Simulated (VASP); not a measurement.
# La5Ge14Ru5 (a cell with a defect) in VASP: single point with PBEsol

Aim: the single point of La5Ge14Ru5 (a cell with a defect) with PBEsol.

All numbers are computed with VASP 6.6.1; they aren't measurements. Logs are shortened: lines on timing, memory, paths and dates and some standing lists are left out, and cuts for length are marked.

### Step 1. The cell of the first run

The cell holds a defect, 24 atoms: a = 8.585 Å, b = 8.585 Å, c = 8.585 Å, α = 108.03°, β = 110.20°, γ = 110.20°.

### Step 2. Single point, PBEsol

The input, INCAR:

```
SYSTEM = La5Ge14Ru5
PREC     = Accurate       ! precision mode
ENCUT    = 520            ! plane-wave cutoff, eV
EDIFF    = 1E-6           ! SCF threshold, eV
ISMEAR   = 0              ! smearing method
SIGMA    = 0.05           ! smearing width, eV
LREAL    = Auto         
LASPH    = .TRUE.         ! aspherical terms in the spheres
NELM     = 60             ! most SCF steps
ALGO     = Normal         ! electronic algorithm
ISIF     = 2              ! what is computed and relaxed
LWAVE    = .FALSE.        ! write WAVECAR
LCHARG   = .FALSE.        ! write CHGCAR
GGA      = PS             ! functional
NBANDS   = 178            ! bands
```

The input, KPOINTS:

```
Automatic mesh
0
G
  3 3 3
  0 0 0
```

The input, POSCAR:

```
La5Ge14Ru5
1.0
   -6.5899180904     -2.1966393635      5.0442446750
   -2.1966393635      6.5899180904     -5.0442446750
    2.1966393635     -6.5899180904     -5.0442446750
Ge La Ru
14 5 5
Direct
    0.0001922996      0.5763365508      0.5767918417
    0.2004552908      0.3767918417      0.9765995420
    0.7998077004      0.7765995420      0.1761442512
    0.5995447092      0.9761442512      0.7763365508
    0.4978421528      0.7433389296      0.2429554034
    0.0979198191      0.1358101995      0.4362101597
    0.3021578472      0.9451132506      0.8454967768
    0.9000000000      0.3403699156      0.0403699156
    0.7020801809      0.5382903406      0.6378903804
    0.6996164738      0.0429554034      0.1451132506
    0.2996000399      0.4378903804      0.3358101995
    0.5003999601      0.2362101597      0.7382903406
    0.1003835262      0.6454967768      0.9433389296
    0.9000000000      0.8403699156      0.5403699156
    0.4000000000      0.6037321834      0.8037321834
   -0.0006139812     -0.0014575988     -0.0023496021
    0.1991079967      0.7976503979      0.3982643790
    0.8006139812      0.1982643790      0.5991563823
    0.6008920033      0.3991563823      0.1985424012
    0.4000000000      0.9459116016      0.1459116016
    0.0047780775      0.3425550716      0.3444227767
    0.2018677051      0.1444227767      0.7396446992
    0.7952219225      0.5396446992      0.9377769941
    0.5981322949      0.7377769941      0.5425550716
```

Potentials or basis: VASP PAW PBE potentials, release 64 (Ge_d, La, Ru_pv).

Launch:

```console
$ cat potpaw_PBE.64/Ge_d/POTCAR potpaw_PBE.64/La/POTCAR potpaw_PBE.64/Ru_pv/POTCAR > POTCAR
$ mpirun -np 1 vasp_std > vasp.out
```

OUTCAR:

```text
SYSTEM = La5Ge14Ru5
   PREC = Accurate
   ENCUT = 520
   EDIFF = 1E-6
   ISMEAR = 0
   LREAL = Auto
   LASPH = .TRUE.
   NELM = 60
   ISIF = 2
   GGA = PS

 ion  position               nearest neighbor table
   1  0.000  0.576  0.577-  21 2.37   9 2.72  14 2.75  13 2.76   7 2.78  15 3.19  17 3.20  19 3.20
                            18 3.21
   2  0.200  0.377  0.977-  22 2.37  11 2.72   8 2.75   5 2.76  13 2.78  15 3.19  18 3.20  16 3.20
                            19 3.21
   3  0.800  0.777  0.176-  23 2.37   6 2.72  14 2.75  10 2.76   5 2.78  15 3.19  19 3.20  17 3.20
                            16 3.21
   4  0.600  0.976  0.776-  24 2.37  12 2.72   8 2.75   7 2.76  10 2.78  15 3.19  16 3.20  18 3.20
                            17 3.21
   5  0.498  0.743  0.243-  20 2.42  24 2.44   2 2.76   3 2.78  15 3.27
   6  0.098  0.136  0.436-  22 2.41  21 2.41   3 2.72  17 3.26  16 3.26
   7  0.302  0.945  0.845-  20 2.42  22 2.44   4 2.76   1 2.78  15 3.27
   8  0.900  0.340  0.040-  21 2.44  23 2.44   2 2.75   4 2.75  16 3.28  18 3.28
   9  0.702  0.538  0.638-  24 2.41  23 2.41   1 2.72  19 3.26  18 3.26
  10  0.700  0.043  0.145-  20 2.42  21 2.44   3 2.76   4 2.78  15 3.27
  11  0.300  0.438  0.336-  21 2.41  24 2.41   2 2.72  16 3.26  19 3.26
  12  0.500  0.236  0.738-  23 2.41  22 2.41   4 2.72  18 3.26  17 3.26
  13  0.100  0.645  0.943-  20 2.42  23 2.44   1 2.76   2 2.78  15 3.27
  14  0.900  0.840  0.540-  22 2.44  24 2.44   3 2.75   1 2.75  19 3.28  17 3.28
  15  0.400  0.604  0.804-   2 3.19   1 3.19   3 3.19   4 3.19  10 3.27   5 3.27  13 3.27   7 3.27
                            20 3.45  22 3.48  23 3.48  21 3.48  24 3.48
  16  0.999  0.999  0.998-   4 3.20   2 3.20   3 3.21  11 3.26   6 3.26   8 3.28  21 3.46  20 3.47
                            24 3.48  23 3.49  22 3.52
  17  0.199  0.798  0.398-   1 3.20   3 3.20   4 3.21   6 3.26  12 3.26  14 3.28  22 3.46  20 3.47
                            21 3.48  24 3.49  23 3.52
  18  0.801  0.198  0.599-   2 3.20   4 3.20   1 3.21  12 3.26   9 3.26   8 3.28  23 3.46  20 3.47
                            22 3.48  21 3.49  24 3.52
  19  0.601  0.399  0.199-   3 3.20   1 3.20   2 3.21   9 3.26  11 3.26  14 3.28  24 3.46  20 3.47
                            23 3.48  22 3.49  21 3.52
  20  0.400  0.946  0.146-  13 2.42  10 2.42   7 2.42   5 2.42  15 3.45  19 3.47  17 3.47  18 3.47
                            16 3.47
  21  0.005  0.343  0.344-   1 2.37  11 2.41   6 2.41  10 2.44   8 2.44  16 3.46  17 3.48  15 3.48
                            18 3.49  19 3.52
  22  0.202  0.144  0.740-   2 2.37   6 2.41  12 2.41   7 2.44  14 2.44  17 3.46  18 3.48  15 3.48
                            19 3.49  16 3.52
  23  0.795  0.540  0.938-   3 2.37  12 2.41   9 2.41  13 2.44   8 2.44  18 3.46  19 3.48  15 3.48
                            16 3.49  17 3.52
  24  0.598  0.738  0.543-   4 2.37   9 2.41  11 2.41   5 2.44  14 2.44  19 3.46  16 3.48  15 3.48
                            17 3.49  18 3.52

  LATTYP: Found a body centered tetragonal cell.
 ALAT       =     9.8236698775
 C/A-ratio  =     1.0269572854

  Lattice vectors:

 A1 = (   2.1966393635,  -6.5899180904,   5.0442446750)
 A2 = (  -2.1966393635,   6.5899180904,   5.0442446750)
 A3 = (  -6.5899180904,  -2.1966393635,  -5.0442446750)

Analysis of symmetry for initial positions (statically):
=====================================================================
 Subroutine PRICEL returns:
 Original cell was already a primitive cell.

 Routine SETGRP: Setting up the symmetry group for a
 body centered tetragonal supercell.

 Subroutine GETGRP returns: Found  4 space group operations
 (whereof  1 operations were pure point group operations)
 out of a pool of 16 trial point group operations.

The static configuration has the point symmetry C_1 .
 The point group associated with its full space group is C_1 .

Analysis of symmetry for dynamics (positions and initial velocities):
=====================================================================
 Subroutine PRICEL returns:
 Original cell was already a primitive cell.

 Routine SETGRP: Setting up the symmetry group for a
 body centered tetragonal supercell.

 Subroutine GETGRP returns: Found  4 space group operations
 (whereof  1 operations were pure point group operations)
 out of a pool of 16 trial point group operations.

The dynamic configuration has the point symmetry C_1 .
 The point group associated with its full space group is C_1 .

 Subroutine INISYM returns: Found  4 space group operations
 (whereof  1 operations are pure point group operations),
 and found     1 'primitive' translations

----------------------------------------------------------------------------------------

                                     Primitive cell

  volume of cell :     486.7923

  direct lattice vectors                    reciprocal lattice vectors
    -6.589918090 -2.196639364  5.044244675    -0.136572259 -0.045524086  0.000000000
    -2.196639364  6.589918090 -5.044244675    -0.091048173  0.045524086 -0.099122868
     2.196639364 -6.589918090 -5.044244675    -0.045524086 -0.091048173 -0.099122868

  length of vectors
     8.584675257  8.584675257  8.584675257     0.143959801  0.142082917  0.142082917

  position of ions in fractional coordinates (direct lattice)
     0.000192300  0.576336551  0.576791842
     0.200455291  0.376791842  0.976599542
     0.799807700  0.776599542  0.176144251
     0.599544709  0.976144251  0.776336551
     0.497842153  0.743338930  0.242955403
     0.097919819  0.135810199  0.436210160
[... 16 lines left out ...]
     0.795221922  0.539644699  0.937776994
     0.598132295  0.737776994  0.542555072

  ion indices of the primitive-cell ions
   primitive index   ion index
                 1           1
                 2           2
                 3           3
                 4           4
                 5           5
                 6           6
[... 16 lines left out ...]
                23          23
                24          24

----------------------------------------------------------------------------------------

 KPOINTS: Automatic mesh

Automatic generation of k-mesh.
 Grid dimensions read from file:
 generate k-points for:    3    3    3

 Generating k-lattice:

  Cartesian coordinates                     Fractional coordinates (reciprocal lattice)
    -0.045524086 -0.015174695  0.000000000     0.333333333  0.000000000  0.000000000
    -0.030349391  0.015174695 -0.033040956    -0.000000000  0.333333333  0.000000000
    -0.015174695 -0.030349391 -0.033040956    -0.000000000  0.000000000  0.333333333

  Length of vectors
     0.047986600  0.047360972  0.047360972

  Shift w.r.t. Gamma in fractional coordinates (k-lattice)
     0.000000000  0.000000000  0.000000000

 Subroutine IBZKPT returns following result:
 ===========================================

 Found      6 irreducible k-points:

 Following reciprocal coordinates:
            Coordinates               Weight
  0.000000  0.000000  0.000000      1.000000
  0.333333 -0.000000  0.000000      4.000000
  0.000000  0.333333  0.000000      8.000000
  0.333333  0.333333 -0.000000      8.000000
 -0.333333  0.333333  0.333333      2.000000
  0.333333 -0.333333  0.333333      4.000000
   k-points           NKPTS =      6   k-points in BZ     NKDIM =      6   number of bands    NBANDS=    178
   number of dos      NEDOS =    301   number of ions     NIONS =     24
   total plane-waves  NPLWV = 262144
   dimension x,y,z NGX =    64 NGY =   64 NGZ =   64
   dimension x,y,z NGXF=   128 NGYF=  128 NGZF=  128
   ions per type =              14   5   5
   NGX,Y,Z   is equivalent  to a cutoff of  12.39, 12.39, 12.39 a.u.
   NGXF,Y,Z  is equivalent  to a cutoff of  24.79, 24.79, 24.79 a.u.
 SYSTEM =  La5Ge14Ru5
   PREC   = accura    normal or accurate (medium, high low for compatibility)
   ISTART =      0    job   : 0-new  1-cont  2-samecut
   ICHARG =      2    charge: 1-file 2-atom 10-const
   ISPIN  =      1    spin polarized calculation?
   LNONCOLLINEAR =      F non collinear calculations
   LSORBIT =      F    spin-orbit coupling
   LASPH  =      T    aspherical Exc in radial PAW
   ENCUT  =  520.0 eV  38.22 Ry    6.18 a.u.  15.96 15.96 15.96*2*pi/ulx,y,z
   NELM   =     60;   NELMIN=  2; NELMDL= -5     # of ELM steps
   EDIFF  = 0.1E-05   stopping-criterion for ELM
   LREAL  =      T    real-space projection
   EDIFFG = 0.1E-04   stopping-criterion for IOM
   NSW    =      0    number of steps for IOM
   IBRION =     -1    ionic relax: 0-MD 1-quasi-New 2-CG
   NFREE  =      0    steps in history (QN), initial steepest desc. (CG)
   ISIF   =      2    stress and relaxation
   ISYM   =      2    0-nonsym 1-usesym 2-fastsym
   POTIM  = 0.5000    time-step for ionic-motion
   TEBEG  =    0.0;   TEEND  =   0.0 temperature during run
   PSTRESS=    0.0 pullay stress
   NELECT =     321.0000    total number of electrons
   NUPDOWN=      -1.0000    fix difference up-down
   EMIN   =  10.00;   EMAX   =-10.00  energy-range for DOS
   EFERMI =   0.00;   METHOD = LEGACY
   ISMEAR =     0;   SIGMA  =   0.05  broadening in eV -4-tet -1-fermi 0-gaus
   EFERMI_NEDOS =   21; number of points for ismear=-14 and -15
   IALGO  =     38    algorithm
   IMIX   =      4    mixing-type and parameters
     AMIX     =   0.40;   BMIX     =  1.00
     AMIX_MAG =   1.60;   BMIX_MAG =  1.00
  volume/ion in A,a.u.               =      20.28       136.88
  Fermi-wavevector in a.u.,A,eV,Ry     =   1.424936  2.692738 27.625840  2.030442
  Thomas-Fermi vector in A             =   2.545374
   LORBIT       =      0    0 simple, 1 ext, 2 COOP (PROOUT), +10 PAW based schemes
   GGA     = PS    functional components
   LHFCALC =     F    Hartree Fock is set to
   AEXX    =    0.0000 exact exchange contribution
   IVDW    =     0    specifies the selected vdW correction
   LEPSILON=     F    determine dielectric tensor
   LRPA    =     F    only Hartree local field effects (RPA)
 non-spin polarized calculation
 Gauss-broadening in eV      SIGMA  =   0.05
  energy-cutoff  :      520.00
  volume of cell :      486.79
 maximum number of plane-waves:     13120
   NGX = 31   NGY = 31   NGZ = 31

 number of electron     321.0000008 magnetization

 Free energy of the ion-electron system (eV)
  ---------------------------------------------------
  ext. energy  EPLUGINS =         0.00000000
  ---------------------------------------------------
  free energy    TOTEN  =      -161.00492339 eV

  energy without entropy =     -160.99315088  energy(sigma->0) =     -160.99903713

 E-fermi :   8.0448     XC(G=0): -11.4294

 val. band max:        7.9949837053   @ k =   0.3333  -0.0000   0.0000
 cond. band min:       8.0492297271   @ k =  -0.3333   0.3333   0.3333
 fundamental gap:      0.0542460218
 Fermi energy:         8.0447956042

 k-point     1 :       0.0000    0.0000    0.0000
  band No.  band energies     occupation
      1     -34.1146      2.00000
      2     -34.1131      2.00000
      3     -34.1131      2.00000
      4     -34.1129      2.00000
      5     -34.0982      2.00000
      6     -34.0972      2.00000
[... 1039 lines left out ...]
    171       9.9832      0.00000
    172      10.0199      0.00000
 [bands above 172 left out]

------------------------ aborting loop because EDIFF is reached ----------------------------------------

  FORCE on cell =-STRESS in cart. coord.  units (eV):
  Direction    XX          YY          ZZ          XY          YZ          ZX
  --------------------------------------------------------------------------------------
  -------------------------------------------------------------------------------------
  Total       -2.2558110     -2.2558110     -8.2791386     -0.0000001      0.0000000      0.0000000
  in kB       -7.4245414     -7.4245414    -27.2490944     -0.0000005      0.0000000      0.0000000
  external PRESSURE =     -14.0327257 kB  Pullay stress =       0.0000000 kB

 VOLUME and BASIS-vectors are now :
 -----------------------------------------------------------------------------
  energy-cutoff  :      520.00
  volume of cell :      486.79
      direct lattice vectors                 reciprocal lattice vectors
    -6.589918090 -2.196639364  5.044244675    -0.136572259 -0.045524086  0.000000000
    -2.196639364  6.589918090 -5.044244675    -0.091048173  0.045524086 -0.099122868
     2.196639364 -6.589918090 -5.044244675    -0.045524086 -0.091048173 -0.099122868

 POSITION                                       TOTAL-FORCE (eV/Angst)
 -----------------------------------------------------------------------------------
     -0.00027     -0.00342     -5.81569         0.005836     -0.000387      0.003014
     -0.00342     -4.39301     -5.81569        -0.000387     -0.005836      0.003014
     -6.58965      2.20006     -0.77145        -0.005836      0.000387      0.003014
     -4.38986     -0.00027     -5.81569         0.000387      0.005836      0.003014
     -4.37990      2.20391     -2.46387        -0.000971      0.000554     -0.000527
      0.01459     -2.19471     -2.39148         0.012057     -0.003546     -0.011480
[... 16 lines left out ...]
     -4.36589     -4.37047     -3.44118         0.021857      0.008482      0.014731
     -4.37047     -0.02738     -3.44118         0.008482     -0.021857      0.014731
 -----------------------------------------------------------------------------------
    total drift:                               -0.000012      0.000086      0.001034

  FREE ENERGIE OF THE ION-ELECTRON SYSTEM (eV)
  ---------------------------------------------------
  free  energy   TOTEN  =      -161.0049233853 eV

  energy  without entropy=     -160.9931508800  energy(sigma->0) =     -160.99903713
```

Wall time 70 min (1 thread of Intel Xeon 8259CL, shared host); peak memory 0.75 GiB.

Results:

```
Free energy            : -161.0049 eV
Pressure               : -1.4 GPa
Largest force          : 0.028 eV/Å
Band gap on the k mesh : zero (an odd number of electrons rules out a gap without spin polarisation)
```

Forces on the atoms (eV/Å):
```
Ge   0.006  0.000  0.003
Ge   0.000 -0.006  0.003
Ge  -0.006  0.000  0.003
Ge   0.000  0.006  0.003
Ge  -0.001  0.001 -0.001
Ge   0.012 -0.004 -0.011
Ge   0.001 -0.001 -0.001
Ge   0.000  0.000 -0.004
Ge  -0.012  0.004 -0.011
Ge   0.001  0.001 -0.001
Ge   0.004  0.012 -0.011
Ge  -0.004 -0.012 -0.011
Ge  -0.001 -0.001 -0.001
Ge   0.000  0.000 -0.004
La   0.000  0.000  0.015
La   0.016  0.006 -0.005
La   0.006 -0.016 -0.005
La  -0.016 -0.006 -0.005
La  -0.006  0.016 -0.005
Ru   0.000  0.000 -0.011
Ru  -0.022 -0.008  0.015
Ru  -0.008  0.022  0.015
Ru   0.022  0.008  0.015
Ru   0.008 -0.022  0.015
```

Caveat: the PAW data sets were made with another functional, which shifts forces and pressure a little; spin-orbit coupling is left out, which moves the levels of the heavy elements.

The gap in the log of VASP goes by the Fermi energy; the results here count the filled bands.